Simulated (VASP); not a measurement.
Write the native input for VASP 6.6.1 that does the following.

| Item | Value |
| --- | --- |
| Task | single point |
| Functional | PBE |
| Potentials or basis | VASP PAW PBE potentials, release 64 (Hf_pv, Rh_pv) |
| Cutoff | 520 eV |
| k mesh | 4 × 4 × 4 |
| Occupations | gaussian, width 0.1 eV |
| Spin | no spin polarisation |
| Dipole correction | no |
| Further INCAR settings | ALGO = Normal; EDIFF = 1e-07; NBANDS = 36 |

The structure of HfRh3 lies in POSCAR:

```
HfRh3
1.0
    3.9142170000      0.0000000000      0.0000000000
    0.0000000000      3.9142170000      0.0000000000
    0.0000000000      0.0000000000      3.9142170000
Hf Rh
1 3
Direct
    0.0000000000      0.0000000000      0.0000000000
    0.5000000000      0.0000000000      0.5000000000
    0.0000000000      0.5000000000      0.5000000000
    0.5000000000      0.5000000000      0.0000000000
```

The cell comes from a database or a generator and needn't be the stable form of this composition.

One way to write it, as run:

INCAR

```
  PREC = Accurate
  ENCUT = 520
  EDIFF = 1E-7
  ISMEAR = 0
  SIGMA = 0.1
  LREAL = F
  LASPH = T
  NELM = 100
  ALGO = Normal
  ISIF = 2
  LWAVE = F
  LCHARG = F
  GGA = PE
  NBANDS = 36
```

KPOINTS

```
Automatic mesh
0
Gamma
  4 4 4
```

Potentials or basis: VASP PAW PBE potentials, release 64 (Hf_pv, Rh_pv).

Run with:

```bash
$ cat potpaw_PBE.64/Hf_pv/POTCAR potpaw_PBE.64/Rh_pv/POTCAR > POTCAR
$ mpirun -np 1 vasp_std > vasp.out
```

Results of the run:

```json
{
 "Pressure": "4.7 GPa",
 "Band gap on the k mesh": "none (metal or under the smearing width)"
}
```

Caveat: the k mesh is coarse (spacing up to 0.40 Å⁻¹), so the values aren't converged.

Run time: 29 s on 1 thread of Intel(R) Xeon(R) Platinum 8488C (Sapphire Rapids) (shared host), peak memory 0.16 GiB.
